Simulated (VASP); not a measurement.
# A VASP study of Lithium (r2SCAN + rVV10): structure first, properties next, part 2 of 3

Aim: relax Lithium, then compute properties on the relaxed cell. Left out of this account: 8 further runs (phonons: it ended without a result to show; self-consistent run: a volume scan without its fit). The start is a cell from a database of measured crystal structures.

VASP 6.6.1; r2SCAN with rVV10; plane waves and PAW (Li_sv).

Still holding for the runs below: This run has no spin polarisation. Its electron count is odd, so without a moment it is a metal by construction. The k-mesh is coarse for a metal.

So far. Step 2 (Full relaxation (r2SCAN + rVV10)): It ends with forces that vanish by symmetry and a pressure of -0.08 GPa. The volume lies -7.0 % from that of the database's start, which holds the thermal and zero-point expansion of its experiment. The relaxed cell has a = 3.426 Å (conventional setting).

### 3. Second relaxation

A relaxation keeps the plane waves of the cell it began with, so it is repeated from the new cell, on a basis made for it.

INCAR

```
SYSTEM = Li
PREC = Accurate
ENCUT = 650
EDIFF = 1E-06
NELM = 100
ISMEAR = 1
SIGMA = 0.2
LREAL = .FALSE.
ALGO = Normal
METAGGA = R2SCAN
LUSE_VDW = .TRUE.
IVDW_NL = 2
BPARAM = 11.95
CPARAM = 0.0093
LASPH = .TRUE.
NBANDS = 7
LORBIT = 11
LWAVE = .FALSE.
LCHARG = .FALSE.
KPAR = 2
IBRION = 2
NSW = 60
ISIF = 3
EDIFFG = -0.01
```

POSCAR

```
Li
1.0
   -1.7129446504      1.7129446504      1.7129446504
    1.7129446504     -1.7129446504      1.7129446504
    1.7129446504      1.7129446504     -1.7129446504
Li
1
Direct
    0.0000000000      0.0000000000      0.0000000000
```

KPOINTS

```
Automatic mesh
0
Gamma
11 11 11
0 0 0
```

The projector-augmented-wave data sets are Li_sv (PBE family, release 64).

The run is started by

```console
> mpirun -np 2 vasp_std
```

The program printed:

```text
[banner, memory and clock lines left out]
running    2 mpi-ranks, on    1 nodes
 distrk:  each k-point on    1 cores,    2 groups
 distr:  one band on    1 cores,    1 groups

 POSCAR found type information on POSCAR Li
 POSCAR found :  1 types and       1 ions
 [... a notice as in an earlier step ...]

 [... a notice as in an earlier step ...]

 LDA part: xc-table for (None), standard interpolation
 POSCAR, INCAR and KPOINTS ok, starting setup
 FFT: planning ... GRIDC
 FFT: planning ... GRID_SOFT
 FFT: planning ... GRID
 WAVECAR not read
 entering main loop
       N       E                     dE             d eps       ncg     rms          rms(c)
Total rVV10 correction in eV:      0.0865546     3.0000000
Total rVV10 correction in eV:      0.0865546     3.0000000
DAV:   1     0.349531150398E-01    0.34953E-01   -0.77311E+02   784   0.327E+02
DAV:   2    -0.245386263571E+01   -0.24888E+01   -0.24539E+01  1078   0.481E+01
DAV:   3    -0.257947379941E+01   -0.12561E+00   -0.12557E+00   966   0.749E+00
DAV:   4    -0.258067855160E+01   -0.12048E-02   -0.12047E-02  1036   0.848E-01
DAV:   5    -0.258068397847E+01   -0.54269E-05   -0.54269E-05  1050   0.544E-02    0.131E-01
Total rVV10 correction in eV:      0.0863611     3.0000003
Total rVV10 correction in eV:      0.0863611     3.0000003
DAV:   6    -0.229818551391E+01    0.28250E+00   -0.13965E-01  1183   0.222E+00    0.239E-01
Total rVV10 correction in eV:      0.0864190     3.0000004
Total rVV10 correction in eV:      0.0864190     3.0000004
DAV:   7    -0.229805262671E+01    0.13289E-03   -0.31249E-04   924   0.176E-01    0.243E-01
Total rVV10 correction in eV:      0.0860212     3.0000004
Total rVV10 correction in eV:      0.0860212     3.0000004
DAV:   8    -0.229920365358E+01   -0.11510E-02   -0.41326E-04   784   0.213E-01    0.542E-02
Total rVV10 correction in eV:      0.0859233     3.0000004
Total rVV10 correction in eV:      0.0859233     3.0000004
DAV:   9    -0.229970905480E+01   -0.50540E-03   -0.50700E-04   819   0.192E-01    0.863E-02
Total rVV10 correction in eV:      0.0859616     3.0000004
Total rVV10 correction in eV:      0.0859616     3.0000004
DAV:  10    -0.229968438326E+01    0.24672E-04   -0.83989E-05   812   0.677E-02    0.704E-02
Total rVV10 correction in eV:      0.0860651     3.0000004
Total rVV10 correction in eV:      0.0860651     3.0000004
DAV:  11    -0.229957375802E+01    0.11063E-03   -0.78043E-04   819   0.160E-01    0.248E-02
Total rVV10 correction in eV:      0.0860852     3.0000004
Total rVV10 correction in eV:      0.0860852     3.0000004
DAV:  12    -0.229938013694E+01    0.19362E-03   -0.82753E-05   833   0.570E-02    0.114E-02
Total rVV10 correction in eV:      0.0860860     3.0000004
Total rVV10 correction in eV:      0.0860860     3.0000004
DAV:  13    -0.229911679757E+01    0.26334E-03   -0.41089E-05   805   0.367E-02    0.516E-03
Total rVV10 correction in eV:      0.0860899     3.0000004
Total rVV10 correction in eV:      0.0860899     3.0000004
DAV:  14    -0.229907347080E+01    0.43327E-04   -0.14919E-06  1141   0.895E-03    0.158E-03
Total rVV10 correction in eV:      0.0860911     3.0000004
Total rVV10 correction in eV:      0.0860911     3.0000004
DAV:  15    -0.229907004148E+01    0.34293E-05   -0.62428E-08   616   0.202E-03    0.397E-04
Total rVV10 correction in eV:      0.0860916     3.0000004
Total rVV10 correction in eV:      0.0860916     3.0000004
DAV:  16    -0.229906241287E+01    0.76286E-05   -0.34219E-08   427   0.130E-03    0.141E-04
Total rVV10 correction in eV:      0.0860913     3.0000004
Total rVV10 correction in eV:      0.0860913     3.0000004
DAV:  17    -0.229906458160E+01   -0.21687E-05   -0.40762E-09   427   0.579E-04    0.380E-05
Total rVV10 correction in eV:      0.0860913     3.0000004
Total rVV10 correction in eV:      0.0860913     3.0000004
DAV:  18    -0.229906332464E+01    0.12570E-05   -0.45268E-10   413   0.204E-04    0.365E-05
Total rVV10 correction in eV:      0.0860913     3.0000004
Total rVV10 correction in eV:      0.0860913     3.0000004
DAV:  19    -0.229906385837E+01   -0.53373E-06   -0.88830E-11   406   0.976E-05
Total rVV10 correction in eV:      0.0860913     3.0000004
Total rVV10 correction in eV:      0.0860913     3.0000004
   1 F= -.22990639E+01 E0= -.22989278E+01  d E =-.229906E+01
 curvature:   0.00 expect dE= 0.000E+00 dE for cont linesearch  0.000E+00
 trial: gam= 0.00000 g(F)=  0.668E-62 g(S)=  0.140E-04 ort = 0.000E+00 (trialstep = 0.100E+01)
 search vector abs. value=  0.140E-04
 reached required accuracy - stopping structural energy minimisation
```

The job ended after 40 s (2 MPI ranks of Intel Xeon 6975P-C (Granite Rapids), shared host; peak memory 0.47 GiB; 78 s of CPU time).

OUTCAR, selected parts (step 3):

```text
  LATTYP: Found a body centered cubic cell.
 ALAT       =     3.4258893008

The static configuration has the point symmetry O_h .

 Found     56 irreducible k-points:

   ENCUT  =  650.0 eV  47.77 Ry    6.91 a.u.   6.17  6.17  6.17*2*pi/ulx,y,z

   NELECT =       3.0000    total number of electrons

 E-fermi :   0.6838

 k-point     1 :       0.0000    0.0000    0.0000
  band No.  band energies     occupation
      1     -47.3470      2.00000
      2      -3.2357      2.00000
      3      17.0500      0.00000
      4      17.0500      0.00000
      5      17.0503      0.00000
      6      21.3024      0.00000
      7      21.3028      0.00000

 k-point     2 :       0.0909    0.0000    0.0000
  band No.  band energies     occupation
      1     -47.3452      2.00000
      2      -3.0639      2.00000
      3      15.6769      0.00000
      4      16.1519      0.00000
      5      16.7022      0.00000
      6      19.7045      0.00000
      7      19.7260      0.00000

  Total       -0.0098326     -0.0098326     -0.0098326      0.0000000     -0.0000000     -0.0000000
  in kB       -0.7835920     -0.7835920     -0.7835920      0.0000000     -0.0000000     -0.0000000
  external PRESSURE =      -0.7835920 kB  Pullay stress =       0.0000000 kB

 POSITION                                       TOTAL-FORCE (eV/Angst)
 -----------------------------------------------------------------------------------
      0.00000      0.00000      0.00000         0.000000     -0.000000      0.000000
 -----------------------------------------------------------------------------------
    total drift:                               -0.000000     -0.000000     -0.000000

  FREE ENERGIE OF THE ION-ELECTRON SYSTEM (eV)
  ---------------------------------------------------
  free  energy   TOTEN  =        -2.2990638584 eV

  energy  without entropy=       -2.2986557271  energy(sigma->0) =       -2.29892781

[... 7 parts as in an earlier step ...]

[... 6 further parts left out ...]
```

CONTCAR:

```
Li
   1.00000000000000
    -1.7129446504000001    1.7129446504000001    1.7129446504000001
     1.7129446504000001   -1.7129446504000001    1.7129446504000001
     1.7129446504000001    1.7129446504000001   -1.7129446504000001
  Li
     1
Direct
     0.0000000000000000    0.0000000000000000    0.0000000000000000
```

Little changed from the start: no atom moved by 0.005 Å and no cell edge by 0.1 %.

Numbers from this step:

```
free energy (TOTEN)             : -2.299 eV
energy at zero smearing         : -2.299 eV
Fermi energy                    : 0.6838 eV
pressure                        : -0.07836 GPa
SCF cycles over all ionic steps : 19
```

It ends with forces that vanish by symmetry and a pressure of -0.08 GPa. The volume moved by under 0.01 %: the run met its threshold at the first step.

### 4. Single point with fields (r2SCAN + rVV10)

A single point on the relaxed cell gives a clean self-consistent state, with density, ELF and potential written out.

Changes to INCAR since step 3:

```diff
@@ -18,7 +18,5 @@
 LWAVE = .FALSE.
-LCHARG = .FALSE.
-KPAR = 2
-IBRION = 2
-NSW = 60
-ISIF = 3
-EDIFFG = -0.01
+LCHARG = .TRUE.
+ISIF = 2
+LELF = .TRUE.
+LVHAR = .TRUE.
```

POSCAR is that of step 3.

KPOINTS is that of step 3.

The run is started by

```console
> mpirun -np 2 vasp_std
```

The program printed:

```text
[banner, memory and clock lines left out]
running    2 mpi-ranks, on    1 nodes
 distrk:  each k-point on    2 cores,    1 groups
 distr:  one band on    1 cores,    2 groups

 POSCAR found type information on POSCAR Li
 POSCAR found :  1 types and       1 ions
 [... a notice as in an earlier step ...]

 [... a notice as in an earlier step ...]

 LDA part: xc-table for (None), standard interpolation
|                                                                             |
|           W    W    AA    RRRRR   N    N  II  N    N   GGGG   !!!           |
|           W    W   A  A   R    R  NN   N  II  NN   N  G    G  !!!           |
|           W    W  A    A  R    R  N N  N  II  N N  N  G       !!!           |
|           W WW W  AAAAAA  RRRRR   N  N N  II  N  N N  G  GGG   !            |
|           WW  WW  A    A  R   R   N   NN  II  N   NN  G    G                |
|           W    W  A    A  R    R  N    N  II  N    N   GGGG   !!!           |
|                                                                             |
|     The number of bands has been changed from the values supplied in        |
|     The orbitals not found in the WAVECAR file will be initialized with     |
|     random numbers, which is usually adequate. For correlated               |
|     calculations, however, you should redo the groundstate calculation.     |
|     I found NBANDS = 7. Now, NBANDS = 8.                                    |
|                                                                             |

 POSCAR, INCAR and KPOINTS ok, starting setup
 FFT: planning ... GRIDC
 FFT: planning ... GRID_SOFT
 FFT: planning ... GRID
 WAVECAR not read
 entering main loop
       N       E                     dE             d eps       ncg     rms          rms(c)
Total rVV10 correction in eV:      0.0865546     3.0000000
DAV:   1     0.260350070413E-01    0.26035E-01   -0.88381E+02   896   0.312E+02
DAV:   2    -0.252059916809E+01   -0.25466E+01   -0.23610E+01  1200   0.417E+01
DAV:   3    -0.257938926837E+01   -0.58790E-01   -0.58784E-01  1096   0.529E+00
DAV:   4    -0.258067509192E+01   -0.12858E-02   -0.12858E-02  1248   0.615E-01
DAV:   5    -0.258068393278E+01   -0.88409E-05   -0.88408E-05  1160   0.433E-02    0.131E-01
Total rVV10 correction in eV:      0.0863611     3.0000003
DAV:   6    -0.229812295688E+01    0.28256E+00   -0.13898E-01  1336   0.194E+00    0.236E-01
Total rVV10 correction in eV:      0.0864181     3.0000004
DAV:   7    -0.229804519520E+01    0.77762E-04   -0.86249E-04  1008   0.205E-01    0.242E-01
Total rVV10 correction in eV:      0.0859819     3.0000004
DAV:   8    -0.229935827181E+01   -0.13131E-02   -0.60345E-04   896   0.219E-01    0.473E-02
Total rVV10 correction in eV:      0.0859549     3.0000004
DAV:   9    -0.229961248164E+01   -0.25421E-03   -0.75504E-05  1016   0.940E-02    0.618E-02
Total rVV10 correction in eV:      0.0860548     3.0000004
DAV:  10    -0.229953866711E+01    0.73815E-04   -0.50781E-04   928   0.121E-01    0.269E-02
Total rVV10 correction in eV:      0.0861077     3.0000004
DAV:  11    -0.229937360029E+01    0.16507E-03   -0.17269E-04   984   0.727E-02    0.829E-03
Total rVV10 correction in eV:      0.0861055     3.0000004
DAV:  12    -0.229916864321E+01    0.20496E-03   -0.14920E-05   912   0.226E-02    0.400E-03
Total rVV10 correction in eV:      0.0860915     3.0000004
DAV:  13    -0.229906897014E+01    0.99673E-04   -0.14796E-06  1160   0.970E-03    0.456E-04
Total rVV10 correction in eV:      0.0860926     3.0000004
DAV:  14    -0.229905680778E+01    0.12162E-04   -0.37212E-07  1024   0.417E-03    0.500E-04
Total rVV10 correction in eV:      0.0860927     3.0000004
DAV:  15    -0.229905715824E+01   -0.35046E-06   -0.80770E-09   496   0.791E-04
Total rVV10 correction in eV:      0.0860913     3.0000004
   1 F= -.22990572E+01 E0= -.22989211E+01  d E =-.408081E-03
```

Wall time 26 s (2 MPI ranks); peak memory 0.36 GiB.

Parts of OUTCAR (step 4):

```text
The static configuration has the point symmetry O_h .

 Found     56 irreducible k-points:

   k-points           NKPTS =     56   k-points in BZ     NKDIM =     56   number of bands    NBANDS=      8

   NELECT =       3.0000    total number of electrons

 E-fermi :   0.6838

 k-point     1 :       0.0000    0.0000    0.0000
  band No.  band energies     occupation
      1     -47.3463      2.00000
      2      -3.2358      2.00000
      3      17.0499      0.00000
      4      17.0499      0.00000
      5      17.0502      0.00000
      6      21.3023      0.00000
      7      21.3028      0.00000
    ...

 k-point     2 :       0.0909    0.0000    0.0000
  band No.  band energies     occupation
      1     -47.3445      2.00000
      2      -3.0640      2.00000
      3      15.6768      0.00000
      4      16.1518      0.00000
      5      16.7021      0.00000
      6      19.7045      0.00000
      7      19.7260      0.00000
    ...

  Total       -0.0100374     -0.0100374     -0.0100374      0.0000000      0.0000000     -0.0000000
  in kB       -0.7999148     -0.7999148     -0.7999148      0.0000000      0.0000000     -0.0000000
  external PRESSURE =      -0.7999148 kB  Pullay stress =       0.0000000 kB

 POSITION                                       TOTAL-FORCE (eV/Angst)
 -----------------------------------------------------------------------------------
      0.00000      0.00000      0.00000         0.000000      0.000000      0.000000
 -----------------------------------------------------------------------------------
    total drift:                               -0.000000     -0.000000     -0.000000

  FREE ENERGIE OF THE ION-ELECTRON SYSTEM (eV)
  ---------------------------------------------------
  free  energy   TOTEN  =        -2.2990571582 eV

  energy  without entropy=       -2.2986490775  energy(sigma->0) =       -2.29892113

[... 8 parts as in an earlier step ...]

[... 5 further parts left out ...]
```

Numbers from this step:

```yaml
scf_cycles: 15
bands: 8
pressure: -0.07999 GPa
```

Valence electrons inside each PAW sphere by angular momentum. Sphere charges, by row:

```tsv
atom	s (e)	p (e)	d (e)	tot (e)
Li1	2.032	0.016	0	2.048
```

Electrostatic potential energy in the ac plane of the conventional cell at fractional y = 0.000, with atoms of Li within 0.2 Å of it. With pseudopotentials it is smooth inside the atoms' cores, unlike the true potential.

Values in eV, 14 rows by 14 columns, each cell a mean:
```
-38 -33 -12  -4  -1   1   2   2   2   1  -2  -6 -21 -36
-25 -17  -7  -3   0   2   2   2   2   1  -1  -4 -10 -21
 -6  -5  -3  -1   1   2   2   3   2   2   0  -2  -4  -6
 -2  -2  -1   1   2   2   2   3   2   2   1   0  -1  -2
  0   1   1   2   2   2   3   3   2   2   2   2   1   1
  2   2   2   2   2   2   2   2   3   2   2   2   2   2
  2   2   3   3   3   3   2   2   2   3   3   3   2   2
  2   2   2   2   3   3   2   2   2   3   2   2   2   2
  1   1   2   2   2   2   3   3   2   2   2   2   2   1
 -1  -1   0   1   2   2   3   3   2   2   2   1   0  -1
 -5  -4  -2   0   1   2   2   3   2   2   1  -1  -3  -4
-15 -10  -5  -2   0   2   2   3   2   1  -1  -3  -7 -12
-36 -29 -10  -4  -1   1   2   2   2   1  -2  -5 -17 -33
-38 -36 -15  -5  -1   1   2   2   2   0  -2  -6 -25 -38
```
Columns run along a (3.4 Å; values clipped at the 3rd and 97th percentile), rows up along c (3.4 Å), edges of the conventional cell, whose origin can differ from the input's. Atoms in or near the plane, at fractional coordinates: Li at (0.00, 0.00).

ELF in the ac plane of the conventional cell at fractional y = 0.000, with atoms of Li within 0.2 Å of it. It is the smooth field of the valence electrons, not physical close to the nuclei.

Ten even steps from '0' (0.02) to '9' (0.95), each cell a mean:
```
97201466630048
53002566641004
00013666653000
00135666665310
33456666666543
66666666666666
66666666666666
66666666666666
44566666666654
11246666665321
00024666653100
21002566641002
96101466630037
99201466630059
```
Columns run along a (3.4 Å), rows up along c (3.4 Å), edges of the conventional cell, whose origin can differ from the input's. Atoms in or near the plane, at fractional coordinates: Li at (0.00, 0.00).

Valence density in the ac plane of the conventional cell at fractional y = 0.000, with atoms of Li within 0.2 Å of it. It is the smooth field of the valence electrons, not physical close to the nuclei.

Values in units of 1e0 e/Å³, 14 rows by 14 columns, each cell a mean:
```
6.6 3.4 0.5 0.1 0.1 0.1 0.1 0.1 0.1 0.1 0.1 0.1 1.3 4.6
1.9 0.9 0.2 0.1 0.1 0.1 0.1 0.1 0.1 0.1 0.1 0.1 0.3 1.3
0.2 0.1 0.1 0.1 0.1 0.1 0.1 0.1 0.1 0.1 0.1 0.1 0.1 0.1
0.1 0.1 0.1 0.1 0.1 0.1 0.1 0.1 0.1 0.1 0.1 0.1 0.1 0.1
0.1 0.1 0.1 0.1 0.1 0.1 0.1 0.1 0.1 0.1 0.1 0.1 0.1 0.1
0.1 0.1 0.1 0.1 0.1 0.1 0.1 0.1 0.1 0.1 0.1 0.1 0.1 0.1
0.1 0.1 0.1 0.1 0.1 0.1 0.1 0.1 0.1 0.1 0.1 0.1 0.1 0.1
0.1 0.1 0.1 0.1 0.1 0.1 0.1 0.1 0.1 0.1 0.1 0.1 0.1 0.1
0.1 0.1 0.1 0.1 0.1 0.1 0.1 0.1 0.1 0.1 0.1 0.1 0.1 0.1
0.1 0.1 0.1 0.1 0.1 0.1 0.1 0.1 0.1 0.1 0.1 0.1 0.1 0.1
0.1 0.1 0.1 0.1 0.1 0.1 0.1 0.1 0.1 0.1 0.1 0.1 0.1 0.1
0.7 0.4 0.1 0.1 0.1 0.1 0.1 0.1 0.1 0.1 0.1 0.1 0.2 0.5
4.9 2.5 0.4 0.1 0.1 0.1 0.1 0.1 0.1 0.1 0.1 0.1 0.9 3.4
9.4 4.9 0.7 0.1 0.1 0.1 0.1 0.1 0.1 0.1 0.1 0.2 1.9 6.6
```
Columns run along a (3.4 Å), rows up along c (3.4 Å), edges of the conventional cell, whose origin can differ from the input's. Atoms in or near the plane, at fractional coordinates: Li at (0.00, 0.00).

In this run the pressure is -0.08 GPa, small enough to go on.

[end of part 2 of 3]

[Lines on the potential files, build, host, timing and source positions are cut from VASP's logs without a mark.]

[Logs are printed without paths, hosts, clocks, repeated set-up lines and the standing remarks that a program may print on its own settings, such as how far it seeks lower states.]

[Hosts, paths, dates, database ids (printed as entryN), source tags and the programs' standing remarks are cut or masked in the printed files.]

[A measured line is paired with the nearest computed mode of its activity, which favours agreement.]

[In band tables of VASP the shares of atoms and orbitals are scaled to a sum of 1 inside the atoms' spheres.]
